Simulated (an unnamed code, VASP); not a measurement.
# SiNi in two plane-wave programs

Wanted: the spread between two codes on one cell, functional and k mesh. The structure shown is the end of the unnamed-code relaxation below.

Main program and level: unnamed code; plane waves, with VASP 6.6.1 beside it; PBEsol.

**1. Set-up**

The structure is orthorhombic, space group Pnma (No. 62). Conventional cell: a = 5.150 Å, b = 3.366 Å, c = 5.575 Å, α = 90.00°, β = 90.00°, γ = 90.00°. Ni has 6 Si at 2.28 to 2.39 Å nearest. Si has 6 Ni at 2.28 to 2.39 Å nearest. Farther neighbours are not listed.

**2. The unnamed code: relaxation, PBEsol**

The unnamed code runs on its PAW soft_1 files.

This run makes the geometry at which the two programs are then compared.

The input, input.yaml:

```yaml
crystal:
  lattice:
    - [5.1112735619, 0.0, 0.0]
    - [0.0, 3.3477920068, 0.0]
    - [0.0, 0.0, 5.5186446263]
  atoms:
    - { symbol: Ni, position: [0.0092283221, 0.25, 0.1870318991] }
    - { symbol: Ni, position: [0.4907716779, 0.75, 0.6870318991] }
    - { symbol: Ni, position: [0.5092283221, 0.25, 0.3129681009] }
    - { symbol: Ni, position: [0.9907716779, 0.75, 0.8129681009] }
    - { symbol: Si, position: [0.3210584237, 0.75, 0.0862769018] }
    - { symbol: Si, position: [0.1789415763, 0.25, 0.5862769018] }
    - { symbol: Si, position: [0.8210584237, 0.75, 0.4137230982] }
    - { symbol: Si, position: [0.6789415763, 0.25, 0.9137230982] }
kpoints:
  mp_grid: { grid: [9, 13, 8] }
scf:
  occupations: { method: fermi_dirac, width: 0.05 }
hamiltonian:
  xc: pbesol
  pseudopotentials: { kind: paw, paw: { folder: soft_1 }, xc_functional: pbe }
basis:
  ecutwfc: 600
output:
  forces: true
  stress: true
  write_density: true
  write_potential: true
  elf: true
  volumetric_format: npy
relax:
  f_tol: 0.005
  max_steps: 70
  cell: { stress_tol: 0.02, p_target: -4 }
```

Started as:

```
> dft run input.yaml --threads 4 --pin off --max-ram 10240MiB --backend cpu --events-out ev --progress --plain --runs-dir out
```

Numbers of over 12 decimals in the logs are rounded to 6 here.

What it wrote:

```text
Engine: dft, aarch64-unknown-linux-gnu
Pseudopotentials: kind: paw
Pseudopotential: Ni, paw, valence charge 18, recommended cutoff 420 eV (normal), soft_1/Ni.paw
Pseudopotential: Si, paw, valence charge 4, recommended cutoff 420 eV (normal), soft_1/Si.paw
Functional definition: PBEsol
  exchange = pbesol_x
  correlation = pbesol_c
Crystal: 8 atoms, lattice volume = 94.432 Å³
Basis set: ecut = 600 eV, 3151 PW (Γ), exchange–correlation on 90×54×90 points (8 copies of the dense FFT grid, shifted against one another)
Bands: 53, of which v1, the nominal top of the filled ones, is band 44 counted from 1 (43 counted from 0)
Symmetry: 8 space group operations
Space group: Pnma (ITA 62), of the structure as read, at distance tolerance 4.6e-5 Å
k-points: 175 of 936
Non-local potential: Ni, projectors of the file, l = 0: 3, l = 1: 2, l = 2: 3, l = 3: 1
Non-local potential: Si, projectors of the file, l = 0: 2, l = 1: 2, l = 2: 1
PAW form: soft (Blöchl's): semilocal exchange-correlation on the pseudo side does not see the compensation charge
PAW frozen core: Ni, regenerated for the run's functional, and the local potential with it (the file was generated under x = pbe(κ = 0.804, μ = 0.219515), c = pbe(β = 0.066725))
PAW frozen core: Si, regenerated for the run's functional, and the local potential with it (the file was generated under x = pbe(κ = 0.804, μ = 0.219515), c = pbe(β = 0.066725))
PAW one-centre angular grid: Ni, 590 points (default); XC on 64 Gauss nodes
PAW one-centre angular grid: Si, 110 points (default); XC on 64 Gauss nodes
Initial density: superposition of atomic densities (chi_scale 0.1, normalization cell, long waves kept (reshape's long-wave potential 0.00 eV rms))
Initial wavefunctions: pseudopotential atomic-orbital guess
Functional: x = pbesol(κ = 0.804, μ = 0.123457), c = pbesol(β = 0.046)
SCF iter   1: F=—  HF=-25712.225058 eV  |F-HF|=—  |Δ(HF+E_count)|=         —  Δρ=7.67e-2  dr2=6.82e0  ethr=3.10e-3  ⟨swp⟩=6.2  Hψ=39734  notcnv=0  defer=28
preconditioner: auto → Kerker (q_TF=auto, 2.696 Å⁻¹)  [metal: Δε(μ)=0.022 eV  Ē_g=7.618 eV  σ=0.050 eV  W_gap=0.11  n_scr=34 (ndim 8)  ℏωp=28.6 eV  f_vac=0.000  D(μ)=1.43/eV (n_scr^D=4)]
SCF iter   2: F=—  HF=-25711.278459 eV  |F-HF|=—  |Δ(HF+E_count)|=   9.47e-1  Δρ=3.57e-2  dr2=1.99e0  ethr=3.10e-3  ⟨swp⟩=2.1  Hψ=11875  notcnv=0  defer=353
SCF iter   3: F=—  HF=-25710.723408 eV  |F-HF|=—  |Δ(HF+E_count)|=   5.55e-1  Δρ=2.19e-2  dr2=4.66e-1  ethr=2.26e-3  ⟨swp⟩=2.3  Hψ=14864  notcnv=0  defer=353
SCF iter   4: F=—  HF=-25710.645400 eV  |F-HF|=—  |Δ(HF+E_count)|=   7.80e-2  Δρ=6.30e-3  dr2=2.13e-2  ethr=5.30e-4  ⟨swp⟩=3.0  Hψ=15553  notcnv=0  defer=334
SCF iter   5: F=—  HF=-25710.645402 eV  |F-HF|=—  |Δ(HF+E_count)|=   2.09e-6  Δρ=2.52e-3  dr2=5.01e-3  ethr=2.42e-5  ⟨swp⟩=2.4  Hψ=16153  notcnv=0  defer=328
SCF iter   6: F=—  HF=-25710.646192 eV  |F-HF|=—  |Δ(HF+E_count)|=   7.90e-4  Δρ=8.12e-4  dr2=5.10e-4  ethr=5.69e-6  ⟨swp⟩=2.2  Hψ=16557  notcnv=0  defer=328
SCF iter   7: F=—  HF=-25710.646218 eV  |F-HF|=—  |Δ(HF+E_count)|=   2.67e-5  Δρ=1.15e-4  dr2=1.35e-5  ethr=5.79e-7  ⟨swp⟩=2.5  Hψ=16125  notcnv=0  defer=328
SCF iter   8: F=—  HF=-25710.646222 eV  |F-HF|=—  |Δ(HF+E_count)|=   3.45e-6  Δρ=3.19e-5  dr2=7.71e-7  ethr=1.54e-8  ⟨swp⟩=2.7  Hψ=15385  notcnv=0  defer=328
SCF iter   9: F=-25710.646222 eV  HF=-25710.646222 eV  |F-HF|=1.05e-8  |Δ(HF+E_count)|=   2.36e-7  Δρ=4.62e-6  dr2=1.68e-8  ethr=1.14e-10  ⟨swp⟩=8.1  Hψ=66707  notcnv=0
SCF 1 converged in 9 iterations: F = -25710.646222 eV  dr2 = 1.68e-8
  Residual-converged pass: ⟨swp⟩=1.0  Hψ=9975  notcnv=0  max |occ|·‖R‖ = 7.0e-9 eV (tolerance 1.0e-8 eV)  dr2=1.68e-8  dr2_onsite=3.96e-9  max |Δocc| = 4.6e-11
  greatest PAW one-centre occupation: 1.001 electrons in one spin orbital (limit 2), on the Ni atom at site 3 (counted from 0), in its partial waves of l = 1
relax step   1: F+E_penalty+E_count = -25710.64622166 eV  Δ(F+E_penalty+E_count) = +0.000e0 eV  max|allowed force component| = 6.272e-4 eV/Å  Δτ_max = 0.0000 Å  P = -0.003 GPa  Ω = 94.432 Å³  (9 SCF iters, dr2 threshold 1.00e-7 eV, accepted)
[...]
relax step   3: F+E_penalty+E_count = -25710.61893430 eV  Δ(F+E_penalty+E_count) = +1.887e-2 eV  max|allowed force component| = 4.996e-3 eV/Å  Δτ_max = 0.0033 Å  P = -3.929 GPa  Ω = 96.586 Å³  energy of the carried Pulay correction = -3.481e-4 eV  (6 SCF iters, dr2 threshold 8.00e-7 eV, accepted)
[...]
relax step   4: F+E_penalty+E_count = -25710.61786037 eV  Δ(F+E_penalty+E_count) = +1.074e-3 eV  max|allowed force component| = 2.994e-3 eV/Å  Δτ_max = 0.0006 Å  P = -4.002 GPa  Ω = 96.629 Å³  energy of the carried Pulay correction = -3.549e-4 eV  (6 SCF iters, dr2 threshold 1.82e-8 eV, accepted)
[...]
relax step   5: F+E_penalty+E_count = -25710.61821119 eV  Δ(F+E_penalty+E_count) = -3.508e-4 eV  max|allowed force component| = 2.997e-3 eV/Å  Δτ_max = 0.0000 Å  P = -4.003 GPa  Ω = 96.629 Å³  stress off target by 1.71e-2 GPa  SCF on the basis re-selected at this cell (its energy is not comparable with the rows above)  (6 SCF iters)
basis re-selected at this cell: Δ(F+E_penalty+E_count) = -3.508e-4 eV, ΔP = -0.001 GPa vs the last step (what re-selecting the basis moved, of the pressure what is left beyond the Pulay correction that the steps carried, after the strain that the cell walked since its last selection, with what the two solves' SCF thresholds leave and, on support functions, any second-order correction that the steps lacked; it is no m [...]
SCF converged after 6 iterations
Free energy (F): -25710.618211 eV
Harris-Foulkes:  -25710.618211 eV  (|F-HF|=3.64e-12)
Internal energy: -25710.602114 eV  (E = F + TS)
E sigma→0 (E₀):  -25710.610163 eV
Entropy (-TS):   -0.016097 eV (-2.012 meV/atom)
Fermi energy:    14.529235 eV
--- Per-component energies (eV) ---
  E_band       = -1315.105116
  E_kinetic    = 1542.687518
  E_local      = -15037.100087  (includes V_loc(G=0)·N_el)
  E_nonlocal   = -378.582918
  E_hartree    = 7867.637704
  E_xc         = -682.260987
  E_vxc        = -785.888091  (∫ρ·V_xc dr)
  E_paw        = -8476.728351  (= ΣΔE_a)
  E_vpaw       = -2391.497834  (= ΣTr[D̂ρ^β])
  E_aug_tail   = 0.001075  (compensation charges beyond the density's cutoff)
  E_ewald      = -10547.171468
  E_core_change = 0.915400  (= ΣΔE_core)
  E_smearing   = -0.016097  (= −TS)
  E_closure    = -0.000000  (closes the sum)
  Σ components = -25710.618211   (vs F -25710.618211, Δ=0.00e0)
--- Forces (eV/Å), atoms counted from 1 ---
  atom   1  Ni    -0.00033960     0.00000000    -0.00138343
  atom   2  Ni     0.00033960     0.00000000    -0.00138343
  atom   3  Ni    -0.00033960     0.00000000     0.00138343
  atom   4  Ni     0.00033960     0.00000000     0.00138343
  atom   5  Si     0.00027216     0.00000000    -0.00299740
  atom   6  Si    -0.00027216    -0.00000000    -0.00299740
  atom   7  Si     0.00027216     0.00000000     0.00299740
  atom   8  Si    -0.00027216    -0.00000000     0.00299740
  max |Σ_I F_I| component: 0.00e0 eV/Å
--- Stress (GPa, compression-positive) ---
       -3.989361      -0.000000      -0.000000
       -0.000000      -4.017112      -0.000000
       -0.000000      -0.000000      -4.003388
  P = ⅓ Tr σ = -4.0033 GPa (-40.033 kbar)
--- Band table (eV; the first three rows and the last of 175) ---
  k-point 0: bands = [... 40 lower, 12.7034, 13.3554, 13.3744, 13.5825, 15.1518, 15.8276, 17.9272, 18.3666, ... 5 higher]
  k-point 1: bands = [... 40 lower, 12.8331, 13.3036, 13.5694, 13.6125, 15.2852, 16.0279, 17.5528, 18.6183, ... 5 higher]
  k-point 2: bands = [... 40 lower, 13.0517, 13.0952, 13.6223, 14.1361, 15.4900, 16.5390, 16.8993, 18.0269, ... 5 higher]
  k-point 174: bands = [... 40 lower, 12.6546, 12.6546, 12.6885, 12.6885, 16.7226, 16.7226, 17.2441, 17.2441, ... 5 higher]
--- Relaxed structure (4 steps of the walk, 4 accepted, 1 SCFs on fresh bases) ---
  F+E_penalty+E_count = -25710.61821119 eV   max|allowed force component| = 2.997e-3 eV/Å   (the final SCF, on the basis selected at the relaxed cell)
  cell:  # Å, volume = 96.6292 Å³
    - [5.149798, 0.0, 0.0]
    - [0.0, 3.365564, 0.0]
    - [0.0, 0.0, 5.575198]
  atoms:
    - { symbol: Ni, position: [0.00822021, 0.250000, 0.188218] }
    - { symbol: Ni, position: [0.491780, 0.75, 0.688218] }
    - { symbol: Ni, position: [0.508220, 0.250000, 0.311782] }
    - { symbol: Ni, position: [0.991780, 0.75, 0.811782] }
    - { symbol: Si, position: [0.319838, 0.75, 0.085363] }
    - { symbol: Si, position: [0.180162, 0.250000, 0.585363] }
    - { symbol: Si, position: [0.819838, 0.75, 0.414637] }
    - { symbol: Si, position: [0.680162, 0.250000, 0.914637] }
```

Wall time 2.1 min (4 threads of Arm Neoverse V1, shared host); peak memory 1.3 GiB.

Reading the cycles: dr2 is the Hartree energy of the density residual (eV), the measure of convergence; HF is the Harris–Foulkes estimate of the energy, which meets the free energy F at convergence.

**3. VASP: single point, PBEsol**

The same cell, functional, mesh and smearing now go to VASP, with its own data sets.

Lines of VASP's logs that name or quote its potential files are left out.

The input, INCAR:

```
SYSTEM = SiNi
PREC = Accurate
ENCUT = 600
EDIFF = 1E-06
NELM = 120
ISMEAR = -1
SIGMA = 0.05
LREAL = .FALSE.
ALGO = Normal
GGA = PS
NBANDS = 36
LASPH = .TRUE.
LORBIT = 11
LWAVE = .FALSE.
LCHARG = .FALSE.
ISIF = 2
GGA_COMPAT = .FALSE.
KPAR = 2
```

The input, POSCAR:

```
SiNi
1.0
    5.1497981874      0.0000000000      0.0000000000
    0.0000000000      3.3655637360      0.0000000000
    0.0000000000      0.0000000000      5.5751978377
Ni Si
4 4
Direct
    0.0082202104      0.2500000000      0.1882181458
    0.4917797896      0.7500000000      0.6882181458
    0.5082202104      0.2500000000      0.3117818542
    0.9917797896      0.7500000000      0.8117818542
    0.3198382929      0.7500000000      0.0853629191
    0.1801617071      0.2500000000      0.5853629191
    0.8198382929      0.7500000000      0.4146370809
    0.6801617071      0.2500000000      0.9146370809
```

The input, KPOINTS:

```
Automatic mesh
0
Gamma
9 13 8
0 0 0
```

The projector-augmented-wave data sets are Ni and Si (PBE family, release 64).

Started as:

```
> mpirun -np 2 vasp_std
```

What it wrote:

```text
[banner, memory and clock lines left out]
running    2 mpi-ranks, on    1 nodes
 distrk:  each k-point on    1 cores,    2 groups
 distr:  one band on    1 cores,    1 groups

 POSCAR found type information on POSCAR NiSi
 POSCAR found :  2 types and       8 ions
|                                                                             |
|               ----> ADVICE to this user running VASP <----                  |
|                                                                             |
|     You enforced a specific xc type in the INCAR file but a different       |
|     [... a line on the potential file left out ...]
|     I HOPE YOU KNOW WHAT YOU ARE DOING!                                     |
|                                                                             |

 LDA part: xc-table for (Slater+PW92), standard interpolation
 POSCAR, INCAR and KPOINTS ok, starting setup
 FFT: planning ... GRIDC
 FFT: planning ... GRID_SOFT
 FFT: planning ... GRID
 WAVECAR not read
 entering main loop
       N       E                     dE             d eps       ncg     rms          rms(c)
DAV:   1     0.388133349530E+03    0.38813E+03   -0.26825E+04 12600   0.203E+03
DAV:   2    -0.252683241321E+02   -0.41340E+03   -0.39982E+03 12600   0.402E+02
DAV:   3    -0.587215162503E+02   -0.33453E+02   -0.32273E+02 13688   0.136E+02
DAV:   4    -0.600346732899E+02   -0.13132E+01   -0.13006E+01 15464   0.243E+01
DAV:   5    -0.600778528738E+02   -0.43180E-01   -0.43138E-01 15608   0.424E+00    0.295E+01
DAV:   6    -0.703036575917E+02   -0.10226E+02   -0.17578E+02 14692   0.189E+02    0.383E+01
DAV:   7    -0.521758051934E+02    0.18128E+02   -0.51840E+01 14712   0.117E+02    0.665E+00
DAV:   8    -0.523769018773E+02   -0.20110E+00   -0.82793E+00 18644   0.219E+01    0.397E+00
DAV:   9    -0.522480852893E+02    0.12882E+00   -0.70618E-01 15152   0.112E+01    0.854E-01
DAV:  10    -0.522450461817E+02    0.30391E-02   -0.30419E-02 15104   0.196E+00    0.497E-01
DAV:  11    -0.522433707193E+02    0.16755E-02   -0.56341E-03 18668   0.882E-01    0.142E-01
DAV:  12    -0.522433340556E+02    0.36664E-04   -0.30163E-04 14324   0.124E-01    0.699E-02
DAV:  13    -0.522432948166E+02    0.39239E-04   -0.74026E-05 19624   0.856E-02    0.247E-02
DAV:  14    -0.522432943122E+02    0.50442E-06   -0.16937E-05 16060   0.246E-02    0.601E-03
DAV:  15    -0.522432941848E+02    0.12741E-06   -0.10170E-06  7612   0.135E-02
   1 F= -.52243294E+02 E0= -.52235251E+02  d E =-.160860E-01
```

OUTCAR, selected parts (step 3):

```text
ion  position               nearest neighbor table
   1  0.008  0.250  0.188-   8 2.28   7 2.32   7 2.32   6 2.38   5 2.39   5 2.39   3 2.67   3 2.67
                             4 2.69   4 2.69
   2  0.492  0.750  0.688-   7 2.28   8 2.32   8 2.32   5 2.38   6 2.39   6 2.39   4 2.67   4 2.67
                             3 2.69   3 2.69
   3  0.508  0.250  0.312-   6 2.28   5 2.32   5 2.32   8 2.38   7 2.39   7 2.39   1 2.67   1 2.67
                             2 2.69   2 2.69
   4  0.992  0.750  0.812-   5 2.28   6 2.32   6 2.32   7 2.38   8 2.39   8 2.39   2 2.67   2 2.67
                             1 2.69   1 2.69
   5  0.320  0.750  0.085-   4 2.28   3 2.32   3 2.32   2 2.38   1 2.39   1 2.39   8 2.68   8 2.68

  LATTYP: Found a simple orthorhombic cell.
 ALAT       =     3.3655637360
 B/A-ratio  =     1.5301443061
 C/A-ratio  =     1.6565420462

 Subroutine GETGRP returns: Found  8 space group operations
 (whereof  2 operations were pure point group operations)

The static configuration has the point symmetry S_2 .
 The point group associated with its full space group is D_2h.

 Found    175 irreducible k-points:

   k-points           NKPTS =    175   k-points in BZ     NKDIM =    175   number of bands    NBANDS=     36

   dimension x,y,z NGX =    42 NGY =   28 NGZ =   48
   dimension x,y,z NGXF=    84 NGYF=   56 NGZF=   96

   ENCUT  =  600.0 eV  44.10 Ry    6.64 a.u.  10.29  6.72 11.14*2*pi/ulx,y,z

   NELECT =      56.0000    total number of electrons

 k-points in reciprocal lattice and weights: Automatic mesh
   0.00000000  0.00000000  0.00000000       0.001
   0.11111111  0.00000000  0.00000000       0.002
   0.22222222  0.00000000  0.00000000       0.002
   0.33333333  0.00000000  0.00000000       0.002
   0.44444444  0.00000000  0.00000000       0.002
   0.00000000  0.07692308  0.00000000       0.002
   0.11111111  0.07692308  0.00000000       0.004
   0.22222222  0.07692308  0.00000000       0.004
   0.33333333  0.07692308  0.00000000       0.004
[...]
0.33333333  0.46153846  0.50000000       0.004
   0.44444444  0.46153846  0.50000000       0.004

 average (electrostatic) potential at core
       1 -81.4562       2 -81.4562       3 -81.4562       4 -81.4562       5 -79.1006
       6 -79.1006       7 -79.1006       8 -79.1006

 E-fermi :  10.3509

 k-point     1 :       0.0000    0.0000    0.0000
  band No.  band energies     occupation
    ...
     24       8.3749      2.00000
     25       8.5384      2.00000
     26       9.1905      2.00000
     27       9.2076      2.00000
     28       9.3987      2.00000
     29      10.9762      0.00001
     30      11.6383      0.00000
     31      13.7542      0.00000
     32      14.2172      0.00000
     33      14.4110      0.00000
    ...

 k-point     2 :       0.1111    0.0000    0.0000
  band No.  band energies     occupation
    ...
     24       8.3807      2.00000
     25       8.5077      2.00000
     26       9.1059      2.00000
     27       9.3967      2.00000
     28       9.4185      2.00000
     29      11.3448      0.00000
     30      11.7945      0.00000
     31      13.6160      0.00000
     32      14.2919      0.00000
     33      14.4030      0.00000
    ...

 k-point     3 :       0.2222    0.0000    0.0000
  band No.  band energies     occupation
    ...
     24       8.3845      2.00000
     25       8.4505      2.00000
     26       8.8930      2.00000
     27       9.6359      2.00000
     28       9.8438      1.99992
     29      12.1832      0.00000
     30      12.2158      0.00000
     31      13.1836      0.00000
     32      14.3009      0.00000
     33      14.4948      0.00000
    ...

  Total       -2.2746312     -2.3889700     -2.3050474     -0.0000000      0.0000000      0.0000000
  in kB      -37.7149264    -39.6107415    -38.2192479     -0.0000000      0.0000000      0.0000000
  external PRESSURE =     -38.5149720 kB  Pullay stress =       0.0000000 kB

  energy-cutoff  :      600.00
  volume of cell :       96.63
      direct lattice vectors                 reciprocal lattice vectors
     5.149798187  0.000000000  0.000000000     0.194182367  0.000000000  0.000000000
     0.000000000  3.365563736  0.000000000     0.000000000  0.297127043  0.000000000
     0.000000000  0.000000000  5.575197838     0.000000000  0.000000000  0.179365832

 POSITION                                       TOTAL-FORCE (eV/Angst)
 -----------------------------------------------------------------------------------
      0.04233      0.84139      1.04935         0.012000      0.000000     -0.002998
      2.53257      2.52417      3.83695        -0.012000     -0.000000     -0.002998
      2.61723      0.84139      1.73825         0.012000     -0.000000      0.002998
      5.10747      2.52417      4.52584        -0.012000      0.000000      0.002998
      1.64710      2.52417      0.47592        -0.000038      0.000000      0.001029
      0.92780      0.84139      3.26351         0.000038     -0.000000      0.001029
      4.22200      2.52417      2.31168        -0.000038     -0.000000     -0.001029
      3.50270      0.84139      5.09928         0.000038     -0.000000     -0.001029
 -----------------------------------------------------------------------------------
    total drift:                                0.000000      0.000000     -0.000000

  FREE ENERGIE OF THE ION-ELECTRON SYSTEM (eV)
  ---------------------------------------------------
  free  energy   TOTEN  =       -52.2432941848 eV

  energy  without entropy=      -52.2272082008  energy(sigma->0) =      -52.23525119

 total charge
# of ion       s       p       d       tot
------------------------------------------
    1        0.505   0.649   8.454   9.608
    2        0.505   0.649   8.454   9.608
    3        0.505   0.649   8.454   9.608
    4        0.505   0.649   8.454   9.608
    5        0.760   0.849   0.000   1.609
    6        0.760   0.849   0.000   1.609
    7        0.760   0.849   0.000   1.609
    8        0.760   0.849   0.000   1.609
--------------------------------------------------
tot          5.063   5.992  33.814  44.869

[... 3 further parts left out ...]
```

This run has no spin polarisation, so a moment on Ni, if there is one, isn't seen.

**4. Comparison**

Known differences besides the potentials themselves: the data sets hold 88 valence electrons in the unnamed code (on its PAW soft_1 files) and 56 in VASP; the unnamed code makes its cores anew for this functional, VASP keeps those of its PBE data sets; the unnamed code's pressure holds a Pulay correction, VASP's none. Total energies have different zeros and are not compared.

Both answers:

| quantity | unnamed code | VASP | difference |
| --- | --- | --- | --- |
| pressure (GPa) | -4.00 | -3.85 | -0.15 |

The largest component of a force difference here is 12 meV/Å.

**5. What came out**

| Item | Value |
| --- | --- |
| difference in pressure (single point, PBEsol) | -0.15 GPa |

In words: The difference in pressure is -0.15 GPa (single point, PBEsol), within the 1 GPa picked in this series as the mark of a large difference. The data sets hold unlike numbers of valence electrons (88 in the unnamed code and 56 in VASP), so part of the differences may come from the potentials. Such differences can come from data sets, numerical settings and the points named under the comparisons, not from the functional's error against experiment.

[Lines on the potential files, build, host, timing and source positions are cut from VASP's logs without a mark.]

[Logs are printed without paths, hosts, clocks, repeated set-up lines and the standing remarks that a program may print on its own settings, such as how far it seeks lower states.]

[Hosts, paths, dates, database ids (printed as entryN), source tags and the programs' standing remarks are cut or masked in the printed files.]

[VASP runs that did not converge can be left out without a line of their own.]
